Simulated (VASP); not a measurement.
# KSr3 (Fm-3m) in VASP: further runs

Runs on KSr3. Level: r2SCAN. Tasks: single point.

Program: VASP 6.6.1. These are calculated values, not measurements. Logs are shortened: lines on timing, memory, paths and dates and some standing lists are left out, and cuts for length are marked.

## (1) The cell of the first run

It takes space group Fm-3m (No. 225, cubic). Conventional cell: a = 9.791 Å, b = 9.791 Å, c = 9.791 Å, α = 90.00°, β = 90.00°, γ = 90.00°. K (site symmetry m-3m) has 14 Sr at 4.24 to 4.90 Å within 5.6 Å. Sr (site symmetry -43m) has 4 K at 4.24 Å and 10 Sr at 4.24 to 4.90 Å within 5.6 Å. Within 5.6 Å of Sr (site symmetry m-3m) lie 8 Sr at 4.24 Å and 6 K at 4.90 Å.

## (2) Single point, r2SCAN

Input file POSCAR:

```
KSr3
1.0
    0.0000000000      4.8953310000      4.8953310000
    4.8953310000      0.0000000000      4.8953310000
    4.8953310000      4.8953310000      0.0000000000
K Sr
1 3
Direct
    0.0000000000      0.0000000000      0.0000000000
    0.2500000000      0.2500000000      0.2500000000
    0.7500000000      0.7500000000      0.7500000000
    0.5000000000      0.5000000000      0.5000000000
```

Input file INCAR.step1:

```
SYSTEM = KSr3
ALGO = Normal
EDIFF = 1E-4
ENCUT = 520
GGA = PE
ISMEAR = 0
LASPH = .TRUE.
LCHARG = .FALSE.
LREAL = .FALSE.
LWAVE = .TRUE.
NBANDS = 28
NELM = 80
PREC = Accurate
SIGMA = 0.05
```

Input file INCAR.step2:

```
SYSTEM = KSr3
ALGO = Normal
EDIFF = 1E-7
ENCUT = 520
ISIF = 2
ISMEAR = 0
ISTART = 1
LASPH = .TRUE.
LCHARG = .TRUE.
LELF = .TRUE.
LMIXTAU = .TRUE.
LREAL = .FALSE.
LVHAR = .TRUE.
LWAVE = .FALSE.
METAGGA = R2SCAN
NBANDS = 28
NELM = 80
PREC = Accurate
SIGMA = 0.05
```

Input file KPOINTS:

```
k-points
0
G
  6 6 6
  0 0 0
```

Potentials or basis: VASP PAW PBE potentials, release 64 (K_sv, Sr_sv).

The run is started by

```bash
$ cat potpaw_PBE.64/K_sv/POTCAR potpaw_PBE.64/Sr_sv/POTCAR > POTCAR
$ cp INCAR.step1 INCAR
$ mpirun -np 1 vasp_std > vasp.out
$ cp INCAR.step2 INCAR
$ mpirun -np 1 vasp_std > vasp.out
```

OUTCAR:

```text
SYSTEM = KSr3
   EDIFF = 1E-7
   ENCUT = 520
   ISIF = 2
   ISMEAR = 0
   ISTART = 1
   LASPH = .TRUE.
   LREAL = .FALSE.
   METAGGA = R2SCAN
   NELM = 80
   PREC = Accurate

 ion  position               nearest neighbor table
   1  0.000  0.000  0.000-   2 4.24   3 4.24   3 4.24   3 4.24   3 4.24   2 4.24   2 4.24   2 4.24

   2  0.250  0.250  0.250-   1 4.24   4 4.24   1 4.24   1 4.24   1 4.24   4 4.24   4 4.24   4 4.24
                             3 4.90   3 4.90   3 4.90   3 4.90   3 4.90   3 4.90
   3  0.750  0.750  0.750-   1 4.24   4 4.24   4 4.24   4 4.24   4 4.24   1 4.24   1 4.24   1 4.24
                             2 4.90   2 4.90   2 4.90   2 4.90   2 4.90   2 4.90
   4  0.500  0.500  0.500-   2 4.24   3 4.24   2 4.24   2 4.24   2 4.24   3 4.24   3 4.24   3 4.24

  LATTYP: Found a face centered cubic cell.
 ALAT       =     9.7906620000

  Lattice vectors:

 A1 = (   0.0000000000,   4.8953310000,   4.8953310000)
 A2 = (   4.8953310000,   0.0000000000,   4.8953310000)
 A3 = (   4.8953310000,   4.8953310000,   0.0000000000)

Analysis of symmetry for initial positions (statically):
=====================================================================
 Subroutine PRICEL returns:
 Original cell was already a primitive cell.

 Routine SETGRP: Setting up the symmetry group for a
 face centered cubic supercell.

 Subroutine GETGRP returns: Found 48 space group operations
 (whereof 48 operations were pure point group operations)
 out of a pool of 48 trial point group operations.

The static configuration has the point symmetry O_h .

Analysis of symmetry for dynamics (positions and initial velocities):
=====================================================================
 Subroutine PRICEL returns:
 Original cell was already a primitive cell.

 Routine SETGRP: Setting up the symmetry group for a
 face centered cubic supercell.

 Subroutine GETGRP returns: Found 48 space group operations
 (whereof 48 operations were pure point group operations)
 out of a pool of 48 trial point group operations.

The dynamic configuration has the point symmetry O_h .

 Subroutine INISYM returns: Found 48 space group operations
 (whereof 48 operations are pure point group operations),
 and found     1 'primitive' translations

----------------------------------------------------------------------------------------

                                     Primitive cell

  volume of cell :     234.6260

  direct lattice vectors                    reciprocal lattice vectors
     0.000000000  4.895331000  4.895331000    -0.102138139  0.102138139  0.102138139
     4.895331000  0.000000000  4.895331000     0.102138139 -0.102138139  0.102138139
     4.895331000  4.895331000  0.000000000     0.102138139  0.102138139 -0.102138139

  length of vectors
     6.923043493  6.923043493  6.923043493     0.176908447  0.176908447  0.176908447

  position of ions in fractional coordinates (direct lattice)
     0.000000000  0.000000000  0.000000000
     0.250000000  0.250000000  0.250000000
     0.750000000  0.750000000  0.750000000
     0.500000000  0.500000000  0.500000000

  ion indices of the primitive-cell ions
   primitive index   ion index
                 1           1
                 2           2
                 3           3
                 4           4

----------------------------------------------------------------------------------------

 KPOINTS: k-points

Automatic generation of k-mesh.
 Grid dimensions read from file:
 generate k-points for:    6    6    6

 Generating k-lattice:

  Cartesian coordinates                     Fractional coordinates (reciprocal lattice)
    -0.017023023  0.017023023  0.017023023     0.166666667  0.000000000  0.000000000
     0.017023023 -0.017023023  0.017023023     0.000000000  0.166666667  0.000000000
     0.017023023  0.017023023 -0.017023023     0.000000000  0.000000000  0.166666667

  Length of vectors
     0.029484741  0.029484741  0.029484741

  Shift w.r.t. Gamma in fractional coordinates (k-lattice)
     0.000000000  0.000000000  0.000000000

 Subroutine IBZKPT returns following result:
 ===========================================

 Found     16 irreducible k-points:

 Following reciprocal coordinates:
            Coordinates               Weight
  0.000000  0.000000  0.000000      1.000000
  0.166667  0.000000  0.000000      8.000000
  0.333333  0.000000  0.000000      8.000000
  0.500000  0.000000  0.000000      4.000000
  0.166667  0.166667  0.000000      6.000000
  0.333333  0.166667  0.000000     24.000000
[... 8 lines left out ...]
 -0.333333  0.333333  0.166667     24.000000
 -0.333333  0.500000  0.166667     12.000000
   k-points           NKPTS =     16   k-points in BZ     NKDIM =     16   number of bands    NBANDS=     28
   number of dos      NEDOS =    301   number of ions     NIONS =      4
   total plane-waves  NPLWV = 157464
   dimension x,y,z NGX =    54 NGY =   54 NGZ =   54
   dimension x,y,z NGXF=   108 NGYF=  108 NGZF=  108
   ions per type =               1   3
   NGX,Y,Z   is equivalent  to a cutoff of  12.97, 12.97, 12.97 a.u.
   NGXF,Y,Z  is equivalent  to a cutoff of  25.93, 25.93, 25.93 a.u.
 SYSTEM =  KSr3
   PREC   = accura    normal or accurate (medium, high low for compatibility)
   ISTART =      1    job   : 0-new  1-cont  2-samecut
   ICHARG =      0    charge: 1-file 2-atom 10-const
   ISPIN  =      1    spin polarized calculation?
   LNONCOLLINEAR =      F non collinear calculations
   LSORBIT =      F    spin-orbit coupling
   LASPH  =      T    aspherical Exc in radial PAW
   ENCUT  =  520.0 eV  38.22 Ry    6.18 a.u.  12.87 12.87 12.87*2*pi/ulx,y,z
   NELM   =     80;   NELMIN=  2; NELMDL=  0     # of ELM steps
   EDIFF  = 0.1E-06   stopping-criterion for ELM
   LREAL  =      F    real-space projection
   EDIFFG = 0.1E-05   stopping-criterion for IOM
   NSW    =      0    number of steps for IOM
   IBRION =     -1    ionic relax: 0-MD 1-quasi-New 2-CG
   NFREE  =      0    steps in history (QN), initial steepest desc. (CG)
   ISIF   =      2    stress and relaxation
   ISYM   =      2    0-nonsym 1-usesym 2-fastsym
   POTIM  = 0.5000    time-step for ionic-motion
   TEBEG  =    0.0;   TEEND  =   0.0 temperature during run
   PSTRESS=    0.0 pullay stress
   NELECT =      39.0000    total number of electrons
   NUPDOWN=      -1.0000    fix difference up-down
   EMIN   =  10.00;   EMAX   =-10.00  energy-range for DOS
   EFERMI =   0.00;   METHOD = LEGACY
   ISMEAR =     0;   SIGMA  =   0.05  broadening in eV -4-tet -1-fermi 0-gaus
   EFERMI_NEDOS =   21; number of points for ismear=-14 and -15
   IALGO  =     38    algorithm
   IMIX   =      4    mixing-type and parameters
     AMIX     =   0.40;   BMIX     =  1.00
     AMIX_MAG =   1.60;   BMIX_MAG =  1.00
  volume/ion in A,a.u.               =      58.66       395.83
  Fermi-wavevector in a.u.,A,eV,Ry     =   0.900128  1.700995 11.023856  0.810231
  Thomas-Fermi vector in A             =   2.023047
   LORBIT       =      0    0 simple, 1 ext, 2 COOP (PROOUT), +10 PAW based schemes
   METAGGA = R2SCAN    functional components
   LHFCALC =     F    Hartree Fock is set to
   AEXX    =    0.0000 exact exchange contribution
   IVDW    =     0    specifies the selected vdW correction
   LEPSILON=     F    determine dielectric tensor
   LRPA    =     F    only Hartree local field effects (RPA)
 non-spin polarized calculation
 Gauss-broadening in eV      SIGMA  =   0.05
  energy-cutoff  :      520.00
  volume of cell :      234.63
 maximum number of plane-waves:      6346
 NGX is ok and might be reduce to    54
   NGX = 25   NGY = 25   NGZ = 25

 number of electron      39.0000001 magnetization

 Free energy of the ion-electron system (eV)
  ---------------------------------------------------
  ext. energy  EPLUGINS =         0.00000000
  ---------------------------------------------------
  free energy    TOTEN  =       -50.85291229 eV

  energy without entropy =      -50.84813217  energy(sigma->0) =      -50.85052223

 E-fermi :   1.1615     XC(G=0):  -7.3469

 val. band max:        1.1405482071   @ k =   0.5000   0.1667   0.0000
 cond. band min:       1.2439173256   @ k =   0.1667   0.1667   0.0000
 fundamental gap:      0.1033691185
 Fermi energy:         1.1614859067

 k-point     1 :       0.0000    0.0000    0.0000
  band No.  band energies     occupation
      1     -37.2709      2.00000
      2     -37.2684      2.00000
      3     -37.1159      2.00000
      4     -31.6079      2.00000
      5     -18.6187      2.00000
      6     -18.6187      2.00000
[... 20 lines left out ...]
     27       4.2075      0.00000
     28       4.2137      0.00000

 k-point     2 :       0.1667    0.0000    0.0000
  band No.  band energies     occupation
      1     -37.2707      2.00000
      2     -37.2686      2.00000
      3     -37.1159      2.00000
      4     -31.6079      2.00000
      5     -18.6237      2.00000
      6     -18.6203      2.00000
[... 20 lines left out ...]
     27       4.0125      0.00000
     28       4.0125      0.00000

 k-point     3 :       0.3333    0.0000    0.0000
  band No.  band energies     occupation
      1     -37.2702      2.00000
      2     -37.2690      2.00000
      3     -37.1161      2.00000
      4     -31.6079      2.00000
      5     -18.6234      2.00000
      6     -18.6230      2.00000
[... 20 lines left out ...]
     27       3.5044      0.00000
     28       3.5044      0.00000

 k-point     4 :       0.5000    0.0000    0.0000
  band No.  band energies     occupation
      1     -37.2696      2.00000
      2     -37.2695      2.00000
      3     -37.1162      2.00000
      4     -31.6079      2.00000
      5     -18.6241      2.00000
      6     -18.6241      2.00000
[... 330 lines left out ...]
     27       3.4637      0.00000
     28       3.8518      0.00000

 k-point    15 :      -0.3333    0.3333    0.1667
  band No.  band energies     occupation
      1     -37.2695      2.00000
      2     -37.2695      2.00000
      3     -37.1162      2.00000
      4     -31.6079      2.00000
      5     -18.6380      2.00000
      6     -18.6253      2.00000
[... 20 lines left out ...]
     27       3.1290      0.00000
     28       3.5423      0.00000

 k-point    16 :      -0.3333    0.5000    0.1667
  band No.  band energies     occupation
      1     -37.2696      2.00000
      2     -37.2693      2.00000
      3     -37.1163      2.00000
      4     -31.6079      2.00000
      5     -18.6413      2.00000
      6     -18.6306      2.00000
[... 20 lines left out ...]
     27       3.3186      0.00000
     28       3.9149      0.00000

------------------------ aborting loop because EDIFF is reached ----------------------------------------

  FORCE on cell =-STRESS in cart. coord.  units (eV):
  Direction    XX          YY          ZZ          XY          YZ          ZX
  --------------------------------------------------------------------------------------
  -------------------------------------------------------------------------------------
  Total        0.3312941      0.3312941      0.3312941     -0.0000000     -0.0000000      0.0000000
  in kB        2.2622892      2.2622892      2.2622892     -0.0000000     -0.0000000      0.0000000
  external PRESSURE =       2.2622892 kB  Pullay stress =       0.0000000 kB

 VOLUME and BASIS-vectors are now :
 -----------------------------------------------------------------------------
  energy-cutoff  :      520.00
  volume of cell :      234.63
      direct lattice vectors                 reciprocal lattice vectors
     0.000000000  4.895331000  4.895331000    -0.102138139  0.102138139  0.102138139
     4.895331000  0.000000000  4.895331000     0.102138139 -0.102138139  0.102138139
     4.895331000  4.895331000  0.000000000     0.102138139  0.102138139 -0.102138139

 POSITION                                       TOTAL-FORCE (eV/Angst)
 -----------------------------------------------------------------------------------
      0.00000      0.00000      0.00000         0.000000      0.000000      0.000000
      2.44767      2.44767      2.44767         0.000000      0.000000      0.000000
      7.34300      7.34300      7.34300        -0.000000     -0.000000     -0.000000
      4.89533      4.89533      4.89533         0.000000      0.000000      0.000000
 -----------------------------------------------------------------------------------
    total drift:                                0.000000      0.000000     -0.000000

  FREE ENERGIE OF THE ION-ELECTRON SYSTEM (eV)
  ---------------------------------------------------
  free  energy   TOTEN  =       -50.8529122871 eV

  energy  without entropy=      -50.8481321666  energy(sigma->0) =      -50.85052223
```

It took 9.5 min on 1 thread of Intel Xeon Platinum 8488C (Sapphire Rapids), shared host; peak memory 0.48 GiB.

What came out:

| Property | Result |
| --- | --- |
| Free energy | -50.8529 eV |
| Pressure | 0.2 GPa |
| Band gap on the k mesh | zero (an odd number of electrons rules out a gap without spin polarisation) |

Levels at points of the mesh, in eV from the Fermi level:
| k point | band 18 | band 19 | band 20 | band 21 | band 22 | band 23 |
| --- | --- | --- | --- | --- | --- | --- |
| (0.00, 0.00, 0.00) | 0.22 | 0.22 | 0.46 | 0.46 | 0.46 | 0.62 |
| (0.50, 0.00, 0.00) | -1.90 | 0.28 | 0.28 | 0.40 | 0.40 | 0.64 |
| (0.50, 0.50, 0.00) | -1.61 | -0.75 | -0.51 | 0.19 | 0.19 | 1.32 |

Caveat: the PAW data sets were made with another functional, which shifts forces and pressure a little.

## (3) Single point, r2SCAN

This run uses another cell than the first one, of 70.39 Å³/atom.

Input file POSCAR:

```
KSr3
1.0
    0.0000000000      5.2020654361      5.2020654361
    5.2020654361      0.0000000000      5.2020654361
    5.2020654361      5.2020654361      0.0000000000
K Sr
1 3
Direct
    0.0000000000      0.0000000000      0.0000000000
    0.2500000000      0.2500000000      0.2500000000
    0.7500000000      0.7500000000      0.7500000000
    0.5000000000      0.5000000000      0.5000000000
```

Input file INCAR.step1:

```
ALGO = Normal ; EDIFF = 1E-4
ENCUT = 520 ; GGA = PE
ISMEAR = 0 ; LASPH = T
LCHARG = F ; LREAL = F
LWAVE = T ; NBANDS = 28
NELM = 80 ; PREC = Accurate
SIGMA = 0.05
```

Input file INCAR.step2:

```
ALGO = Normal ; EDIFF = 1E-7
ENCUT = 520 ; ISIF = 2
ISMEAR = 0 ; ISTART = 1
LASPH = T ; LCHARG = F
LMIXTAU = T ; LREAL = F
LWAVE = F ; METAGGA = R2SCAN
NBANDS = 28 ; NELM = 80
PREC = Accurate ; SIGMA = 0.05
```

Input file KPOINTS:

```
k-points
0
Gamma
  6 6 6
```

Potentials or basis: VASP PAW PBE potentials, release 64 (K_sv, Sr_sv).

The run is started by

```bash
$ cat potpaw_PBE.64/K_sv/POTCAR potpaw_PBE.64/Sr_sv/POTCAR > POTCAR
$ cp INCAR.step1 INCAR
$ mpirun -np 1 vasp_std > vasp.out
$ cp INCAR.step2 INCAR
$ mpirun -np 1 vasp_std > vasp.out
```

Wall time 9.1 min (1 thread of Intel Xeon Platinum 8488C (Sapphire Rapids), shared host); peak memory 0.52 GiB.

It converged, with:

```
Free energy            : -50.6862 eV
Pressure               : -1.2 GPa
Band gap on the k mesh : zero (an odd number of electrons rules out a gap without spin polarisation)
```

Levels at points of the mesh, in eV from the Fermi level:
| k point | band 15 | band 16 | band 17 | band 18 | band 19 | band 20 | band 21 | band 22 | band 23 | band 24 |
| --- | --- | --- | --- | --- | --- | --- | --- | --- | --- | --- |
| (0.00, 0.00, 0.00) | -15.72 | -15.72 | -3.29 | 0.38 | 0.38 | 0.42 | 0.42 | 0.42 | 0.54 | 0.54 |
| (0.50, 0.00, 0.00) | -15.72 | -15.72 | -2.19 | -1.85 | 0.28 | 0.28 | 0.33 | 0.33 | 0.50 | 1.25 |
| (0.50, 0.50, 0.00) | -15.72 | -15.72 | -1.75 | -1.59 | -0.72 | -0.42 | 0.00 | 0.00 | 1.31 | 1.44 |

Caveat: the PAW data sets were made with another functional, which shifts forces and pressure a little.
